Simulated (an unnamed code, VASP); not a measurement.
# TiO2 in two plane-wave programs

One calculation is typed for both programs; each brings its own data sets. How far apart do they land? The cell is taken from a series of runs on this material, whose earlier steps may have relaxed, scaled, displaced or heated it; both programs get it as it stands.

Calculated with the unnamed code; plane waves, with VASP 6.6.1 beside it; PBE.

## (1) The structure

The cell holds 3 atoms: 1 Ti and 2 O. Cell: a = 2.989 Å, b = 2.989 Å, c = 16.930 Å, α = 90.0°, β = 90.0°, γ = 120.0°. Vacuum lies along c.

Structure file:

```xyz
3
Lattice="2.9892 0.0000 0.0000 -1.4946 2.5887 0.0000 0.0000 0.0000 16.9300" Properties=species:S:1:pos:R:3
Ti    0.0000    0.0000    8.4650
O     1.4946    0.8629    9.4300
O     0.0000    1.7258    7.5000
```

## (2) VASP: single point, PBE

A single point takes one fixed geometry, so differences don't come from the geometry; what else differs is listed under the comparison.

Lines of VASP's logs that name or quote its potential files are left out.

Contents of INCAR:

```
SYSTEM = TiO2
PREC = Accurate
ENCUT = 600
EDIFF = 1E-06
NELM = 120
ISMEAR = -1
SIGMA = 0.05
LREAL = .FALSE.
ALGO = Normal
GGA = PE
NBANDS = 18
LASPH = .TRUE.
LORBIT = 11
LWAVE = .FALSE.
LCHARG = .FALSE.
ISIF = 2
GGA_COMPAT = .FALSE.
EFERMI = MIDGAP
```

Contents of POSCAR:

```
TiO2
1.0
    2.9891907318      0.0000000031      0.0000000000
   -1.4945953686      2.5887151090      0.0000000000
    0.0000000000      0.0000000000     16.9300000000
Ti O
1 2
Direct
    0.0000000000      0.0000000000      0.5000000000
    0.6666666667      0.3333333333      0.5570020487
    0.3333333333      0.6666666667      0.4429979513
```

Contents of KPOINTS:

```
Automatic mesh
0
Gamma
10 10 1
0 0 0
```

The projector-augmented-wave data sets are Ti_sv and O (PBE family, release 64).

On the command line:

```bash
> mpirun -np 1 vasp_std
```

Numbers of over 12 decimals in the logs are rounded to 6 here.

What it wrote:

```text
[banner, memory and clock lines left out]
running    1 mpi-ranks, on    1 nodes
 distrk:  each k-point on    1 cores,    1 groups
 distr:  one band on    1 cores,    1 groups

 POSCAR found type information on POSCAR TiO
 POSCAR found :  2 types and       3 ions
 LDA part: xc-table for (Slater+PW92), standard interpolation
 POSCAR, INCAR and KPOINTS ok, starting setup
 FFT: planning ... GRIDC
 FFT: planning ... GRID_SOFT
 FFT: planning ... GRID
 WAVECAR not read
 entering main loop
       N       E                     dE             d eps       ncg     rms          rms(c)
DAV:   1     0.298193114737E+03    0.29819E+03   -0.13037E+04   520   0.130E+03
DAV:   2     0.603669184539E+01   -0.29216E+03   -0.28332E+03   658   0.358E+02
DAV:   3    -0.332726107033E+02   -0.39309E+02   -0.39177E+02   776   0.138E+02
DAV:   4    -0.348012184631E+02   -0.15286E+01   -0.15266E+01   730   0.257E+01
DAV:   5    -0.348901317651E+02   -0.88913E-01   -0.88905E-01   736   0.470E+00    0.219E+01
DAV:   6    -0.272871806820E+02    0.76030E+01   -0.51125E+01   684   0.807E+01    0.987E+00
DAV:   7    -0.267528312615E+02    0.53435E+00   -0.13765E+01   662   0.338E+01    0.702E+00
DAV:   8    -0.265566358586E+02    0.19620E+00   -0.22534E+00   586   0.179E+01    0.229E+00
DAV:   9    -0.265322044179E+02    0.24431E-01   -0.18938E-01   602   0.400E+00    0.162E+00
DAV:  10    -0.265114789433E+02    0.20725E-01   -0.28342E-02   600   0.188E+00    0.107E+00
DAV:  11    -0.265007355961E+02    0.10743E-01   -0.69444E-02   626   0.310E+00    0.260E-01
DAV:  12    -0.265002790463E+02    0.45655E-03   -0.37536E-03   622   0.795E-01    0.107E-01
DAV:  13    -0.265002584639E+02    0.20582E-04   -0.72750E-04   620   0.269E-01    0.107E-01
DAV:  14    -0.265003122922E+02   -0.53828E-04   -0.15366E-03   616   0.429E-01    0.993E-02
DAV:  15    -0.265002463057E+02    0.65987E-04   -0.89348E-04   606   0.340E-01    0.361E-02
DAV:  16    -0.265002851202E+02   -0.38815E-04   -0.79358E-05   646   0.717E-02    0.170E-02
DAV:  17    -0.265004446077E+02   -0.15949E-03   -0.28753E-05   638   0.453E-02    0.202E-02
DAV:  18    -0.265005185712E+02   -0.73964E-04   -0.57988E-06   670   0.149E-02    0.165E-02
DAV:  19    -0.265005830122E+02   -0.64441E-04   -0.14472E-05   656   0.409E-02    0.662E-03
DAV:  20    -0.265005971698E+02   -0.14158E-04   -0.81008E-07   550   0.895E-03    0.241E-03
DAV:  21    -0.265006145754E+02   -0.17406E-04   -0.13998E-06   524   0.545E-03    0.103E-03
DAV:  22    -0.265006151801E+02   -0.60466E-06   -0.61366E-08   422   0.284E-03
   1 F= -.26500615E+02 E0= -.26500615E+02  d E =-.973324E-12
```

OUTCAR, selected parts (step 2):

```text
ion  position               nearest neighbor table
   1  0.000  0.000  0.500-   2 1.98   3 1.98   2 1.98   3 1.98   2 1.98   3 1.98
   2  0.667  0.333  0.557-   1 1.98   1 1.98   1 1.98
   3  0.333  0.667  0.443-   1 1.98   1 1.98   1 1.98

  LATTYP: Found a hexagonal cell.
 ALAT       =     2.9891907318
 C/A-ratio  =     5.6637402960

 Subroutine GETGRP returns: Found 12 space group operations
 (whereof 12 operations were pure point group operations)

The static configuration has the point symmetry D_3d.

 Found     14 irreducible k-points:

   k-points           NKPTS =     14   k-points in BZ     NKDIM =     14   number of bands    NBANDS=     18

   dimension x,y,z NGX =    24 NGY =   24 NGZ =  140
   dimension x,y,z NGXF=    48 NGYF=   48 NGZF=  280

   ENCUT  =  600.0 eV  44.10 Ry    6.64 a.u.   5.97  5.97 33.81*2*pi/ulx,y,z

   NELECT =      24.0000    total number of electrons

 k-points in reciprocal lattice and weights: Automatic mesh
   0.00000000  0.00000000  0.00000000       0.010
   0.10000000  0.00000000  0.00000000       0.060
   0.20000000  0.00000000  0.00000000       0.060
   0.30000000  0.00000000  0.00000000       0.060
   0.40000000  0.00000000  0.00000000       0.060
   0.50000000  0.00000000  0.00000000       0.030
   0.10000000  0.10000000  0.00000000       0.060
   0.20000000  0.10000000  0.00000000       0.120
   0.30000000  0.10000000  0.00000000       0.120
[...]
0.40000000  0.20000000  0.00000000       0.060
   0.30000000  0.30000000  0.00000000       0.060

 average (electrostatic) potential at core
       1 -85.7936       2 -78.8892       3 -78.8892

 E-fermi :  -3.9897

 k-point     1 :       0.0000    0.0000    0.0000
  band No.  band energies     occupation
    ...
      8      -8.9501      2.00000
      9      -8.9501      2.00000
     10      -5.9772      2.00000
     11      -5.5126      2.00000
     12      -5.5126      2.00000
     13      -2.6420      0.00000
     14      -2.6420      0.00000
     15      -0.9355      0.00000
     16       1.5370      0.00000
     17       1.5370      0.00000
    ...

 k-point     2 :       0.1000    0.0000    0.0000
  band No.  band energies     occupation
    ...
      8      -8.8480      2.00000
      9      -8.8170      2.00000
     10      -6.0315      2.00000
     11      -5.7468      2.00000
     12      -5.7274      2.00000
     13      -2.5071      0.00000
     14      -2.4105      0.00000
     15      -0.9754      0.00000
     16       1.2022      0.00000
     17       1.4749      0.00000
    ...

 k-point     3 :       0.2000    0.0000    0.0000
  band No.  band energies     occupation
    ...
      8      -8.5861      2.00000
      9      -8.4634      2.00000
     10      -6.9896      2.00000
     11      -6.1453      2.00000
     12      -5.4275      2.00000
     13      -2.3138      0.00000
     14      -1.9712      0.00000
     15      -1.1126      0.00000
     16       0.6969      0.00000
     17       1.3553      0.00000
    ...

  Total        0.1502920      0.1502920      0.0202266     -0.0000000      0.0000000     -0.0000000
  in kB        1.8380255      1.8380255      0.2473654     -0.0000000      0.0000000     -0.0000000
  external PRESSURE =       1.3078055 kB  Pullay stress =       0.0000000 kB

  energy-cutoff  :      600.00
  volume of cell :      131.01
      direct lattice vectors                 reciprocal lattice vectors
     2.989190732  0.000000003  0.000000000     0.334538706  0.193146012  0.000000000
    -1.494595369  2.588715109  0.000000000    -0.000000000  0.386292024  0.000000000
     0.000000000  0.000000000 16.930000000     0.000000000  0.000000000  0.059066745

 POSITION                                       TOTAL-FORCE (eV/Angst)
 -----------------------------------------------------------------------------------
      0.00000      0.00000      8.46500        -0.000000      0.000000      0.000000
      1.49460      0.86291      9.43004         0.000000      0.000000      0.053218
     -0.00000      1.72581      7.49996         0.000000     -0.000000     -0.053218
 -----------------------------------------------------------------------------------
    total drift:                                0.000000     -0.000000      0.000000

  FREE ENERGIE OF THE ION-ELECTRON SYSTEM (eV)
  ---------------------------------------------------
  free  energy   TOTEN  =       -26.5006151801 eV

  energy  without entropy=      -26.5006151800  energy(sigma->0) =      -26.50061518

 total charge
# of ion       s       p       d       tot
------------------------------------------
    1        2.213   6.290   1.751  10.255
    2        1.574   3.461   0.000   5.034
    3        1.574   3.461   0.000   5.034
--------------------------------------------------
tot          5.361  13.211   1.751  20.323

[... 3 further parts left out ...]
```

This run has no spin polarisation, so a moment on Ti, if there is one, isn't seen.

## (3) the unnamed code: single point, PBE

The unnamed code runs on its default PAW (the set named soft_2) files.

The same cell, functional, mesh and smearing now go to the unnamed code, which takes its cutoff from its data sets.

Contents of input.yaml:

```yaml
crystal:
  lattice:
    - [2.9891907318, 3.1e-09, 0.0]
    - [-1.4945953686, 2.588715109, 0.0]
    - [0.0, 0.0, 16.93]
  atoms:
    - { symbol: Ti, position: [0.0, 0.0, 0.500000151] }
    - { symbol: O, position: [0.6666666667, 0.3333333333, 0.5570020487] }
    - { symbol: O, position: [0.3333333333, 0.6666666667, 0.4429979513] }
kpoints:
  mp_grid: { grid: [10, 10, 1] }
  band_path:
    path:
      - [0.0, 0.0, 0.0]
      - [0.5, 0.0, 0.0]
      - [0.33333333, 0.33333333, 0.0]
      - [0.0, 0.0, 0.0]
    npoints: 20
scf:
  occupations: { method: fermi_dirac, width: 0.05 }
  n_extra_bands: 7
hamiltonian:
  xc: pbe
  pseudopotentials: { kind: paw }
output:
  forces: true
  stress: true
  populations: true
  write_bands: true
  write_density: true
  write_potential: true
  elf: true
  volumetric_format: npy
```

On the command line:

```bash
> dft run input.yaml --threads 4 --pin off --max-ram 8192MiB --backend cpu --events-out ev --progress --plain --runs-dir out
```

What it wrote:

```text
Warning: the atoms were moved onto the symmetric positions of the space group found under crystal.symmetry.tolerance 1.0e-5 (fractional; no operation is sought that the atoms, as they stand in a round, miss by more than twice it, and no atom is moved by as much as it), and the run uses the moved positions. Before a round's move an operation carried an atom to 3.41e-6 Å from where it should land, the largest such dist [...]
scf.n_extra_bands = 7 over 12 filled bands (N_el = 24.0): the run solves 19 bands
Engine: dft, x86_64-unknown-linux-gnu
Pseudopotentials: kind: paw
Pseudopotential: Ti, paw, valence charge 12, recommended cutoff 420 eV (normal), Ti.paw
Pseudopotential: O, paw, valence charge 6, recommended cutoff 420 eV (normal), O.paw
Functional definition: PBE
  parameter kappa = 0.804
  parameter beta = 0.066725
  exchange = pbe_x(kappa = kappa, mu = beta*pi^2/3)
  correlation = pbe_c(beta = beta)
Crystal: 3 atoms, lattice volume = 131.007 Å³
Basis set: ecut = 420 eV, 2481 PW (Γ), exchange–correlation on 40×40×240 points (8 copies of the dense FFT grid, shifted against one another)
Bands: 19, of which v1, the nominal top of the filled ones, is band 12 counted from 1 (11 counted from 0)
Symmetry: 12 space group operations
Space group: P-3m1 (ITA 164), of the structure as read, at distance tolerance 5.1e-5 Å
k-points: 14 of 100
Non-local potential: Ti, projectors of the file, l = 0: 3, l = 1: 2, l = 2: 3, l = 3: 1
Non-local potential: O, projectors of the file, l = 0: 2, l = 1: 2, l = 2: 1
PAW form: soft (Blöchl's): semilocal exchange-correlation on the pseudo side does not see the compensation charge
PAW one-centre angular grid: Ti, 590 points (default); XC on 64 Gauss nodes
PAW one-centre angular grid: O, 110 points (default); XC on 64 Gauss nodes
Initial density: superposition of atomic densities (neutral atoms: chi_scale 0, normalization atom), corrected by the library's trained network
Initial wavefunctions: pseudopotential atomic-orbital guess
Functional: x = pbe(κ = 0.804, μ = 0.219515), c = pbe(β = 0.066725)
SCF iter   1: F=—  HF=-3638.318288 eV  |F-HF|=—  |Δ(HF+E_count)|=         —  Δρ=2.82e-3  dr2=4.09e-3  ethr=1.77e-3  ⟨swp⟩=7.6  Hψ=1577  notcnv=0
preconditioner: auto → none  [insulator: Δε(μ)=2.705 eV  Ē_g=12.096 eV  σ=0.050 eV  W_gap=1.00  n_scr=10 (ndim 8)  ℏωp=13.0 eV  f_vac=0.723  D(μ)=0.00/eV (n_scr^D=0)  ε∞_Penn≈2.2]
SCF iter   2: F=—  HF=-3638.319002 eV  |F-HF|=—  |Δ(HF+E_count)|=   7.14e-4  Δρ=2.26e-3  dr2=5.67e-3  ethr=1.70e-5  ⟨swp⟩=3.0  Hψ=687  notcnv=0  defer=27
SCF iter   3: F=—  HF=-3638.318583 eV  |F-HF|=—  |Δ(HF+E_count)|=   4.20e-4  Δρ=1.47e-3  dr2=2.51e-3  ethr=1.70e-5  ⟨swp⟩=2.1  Hψ=415  notcnv=0  defer=27
SCF iter   4: F=—  HF=-3638.318392 eV  |F-HF|=—  |Δ(HF+E_count)|=   1.91e-4  Δρ=6.65e-4  dr2=4.85e-4  ethr=1.05e-5  ⟨swp⟩=1.1  Hψ=240  notcnv=0  defer=27
SCF iter   5: F=—  HF=-3638.318408 eV  |F-HF|=—  |Δ(HF+E_count)|=   1.62e-5  Δρ=1.51e-4  dr2=2.51e-5  ethr=2.02e-6  ⟨swp⟩=2.2  Hψ=324  notcnv=0  defer=27
SCF iter   6: F=—  HF=-3638.318378 eV  |F-HF|=—  |Δ(HF+E_count)|=   3.03e-5  Δρ=1.72e-5  dr2=2.15e-7  ethr=1.05e-7  ⟨swp⟩=2.4  Hψ=390  notcnv=0  defer=27
SCF iter   7: F=-3638.318378 eV  HF=-3638.318378 eV  |F-HF|=5.97e-8  |Δ(HF+E_count)|=   7.76e-7  Δρ=4.18e-6  dr2=7.46e-9  ethr=4.17e-10  ⟨swp⟩=18.8  Hψ=2313  notcnv=0
SCF 1 converged in 7 iterations: F = -3638.318378 eV  dr2 = 7.46e-9
  greatest PAW one-centre occupation: 0.999 electrons in one spin orbital (limit 2), on the Ti atom at site 0 (counted from 0), in its partial waves of l = 0
NSCF: frozen V_eff on 61 k-points
WARN: The output density's exchange-correlation potential varies sharply where the density is thin. Do not read a vacuum level from v_tot or v_xc, or from such a field of the output density. On a cell that repeats whose density bears no net charge and no dipole along the vacuum's axis use v_es (v_loc + v_h of the components); under efield.dipole_correction with no amplitude use v_es + v_field, which holds any externa [...]
SCF converged after 7 iterations
Free energy (F): -3638.318378 eV
Harris-Foulkes:  -3638.318378 eV  (|F-HF|=5.97e-8)
Internal energy: -3638.318378 eV  (E = F + TS)
E sigma→0 (E₀):  -3638.318378 eV
Fermi energy:    -2.903952 eV
--- Per-component energies (eV) ---
  E_band       = -502.162252
  E_kinetic    = 622.116798
  E_local      = -14596.224248  (includes V_loc(G=0)·N_el)
  E_nonlocal   = 98.328039
  E_hartree    = 6961.405089
  E_xc         = -246.084020
  E_vxc        = -311.593177  (∫ρ·V_xc dr)
  E_paw        = -1360.703450  (= ΣΔE_a)
  E_vpaw       = -237.608333  (= ΣTr[D̂ρ^β])
  E_aug_tail   = 0.005131  (compensation charges beyond the density's cutoff)
  E_ewald      = 4882.838282
  E_smearing   = -0.000000  (= −TS)
  E_closure    = -0.000000  (closes the sum)
  Σ components = -3638.318378   (vs F -3638.318378, Δ=0.00e0)
--- Forces (eV/Å), atoms counted from 1 ---
  atom   1  Ti    -0.00000000     0.00000000     0.00000000
  atom   2  O     -0.00000000    -0.00000000    -0.00240215
  atom   3  O      0.00000000     0.00000000     0.00240215
  max |Σ_I F_I| component: 1.85e-17 eV/Å
--- Stress (GPa, compression-positive) ---
        0.005368      -0.000000       0.000000
       -0.000000       0.005368       0.000000
        0.000000       0.000000      -0.007115
  P = ⅓ Tr σ = 0.0012 GPa (0.012 kbar)
--- Band table (eV; the first three rows and the last of 14) ---
  k-point 0: bands = [... 8 lower, -7.9148, -4.9425, -4.4783, -4.4783, -1.5876, -1.5876, 0.1183, 2.5946, ... 3 higher]
  k-point 1: bands = [... 8 lower, -7.7941, -4.9962, -4.7129, -4.6927, -1.4537, -1.3569, 0.0787, 2.2570, ... 3 higher]
  k-point 2: bands = [... 8 lower, -7.4398, -5.9538, -5.1105, -4.3958, -1.2620, -0.9186, -0.0582, 1.7530, ... 3 higher]
  k-point 13: bands = [... 8 lower, -6.9458, -5.8510, -5.7724, -5.2222, -1.3334, -0.3765, -0.3002, 1.9717, ... 3 higher]
--- Löwdin populations: 3 sites ---
  site symbol       q [e]
     0     Ti     10.6509
     1      O      6.6271
     2      O      6.6271
  spilling = 0.003952 (of n_electrons = 24.000000)
```

Elapsed: 1.4 s, on 4 threads of Intel Xeon 6975P-C (Granite Rapids), shared host; peak memory 0.44 GiB.

## (4) Side by side

Known differences besides the potentials themselves: the cutoff is 420 eV in the unnamed code and 600 eV in VASP. Total energies have different zeros and are not compared.

Both answers:

| quantity | unnamed code | VASP | difference |
| --- | --- | --- | --- |
| pressure (GPa) | 0.00 | 0.13 | -0.13 |
| gap on the k mesh (eV) | 2.720 | 2.696 | +0.025 |

Forces (eV/Å; atoms numbered as in POSCAR):

```
atom       unnamed x, y, z          VASP x, y, z
 Ti1   0.000, 0.000, 0.000   0.000, 0.000, 0.000
  O2  0.000, 0.000, -0.002   0.000, 0.000, 0.053
  O3   0.000, 0.000, 0.002  0.000, 0.000, -0.053
```

The forces differ by 26 meV/Å r.m.s., where the r.m.s. force is 0.001 eV/Å in the unnamed code and 0.025 eV/Å in VASP: the atoms lie near their places of rest in the unnamed code, so a percentage would say little (all taken over all components). A gap on the mesh is an upper bound, since the band edges may lie between its points. Where the cell holds vacuum, a pressure given here is an average over it and none of the material.

## (5) What came out

* r.m.s. force difference (single point, PBE): 26 meV/Å

What this shows: The r.m.s. force difference is 26 meV/Å (single point, PBE), beyond the 12 meV/Å picked in this series as the mark of a large difference. What causes the difference of the single point, PBE pair stays open here. How closely two codes agree says nothing of how well the functional describes the real material.

[Lines on the potential files, build, host, timing and source positions are cut from VASP's logs without a mark.]

[Logs are printed without paths, hosts, clocks, repeated set-up lines and the standing remarks that a program may print on its own settings, such as how far it seeks lower states.]

[Hosts, paths, dates, database ids (printed as entryN), source tags and the programs' standing remarks are cut or masked in the printed files.]

[VASP runs that did not converge can be left out without a line of their own.]
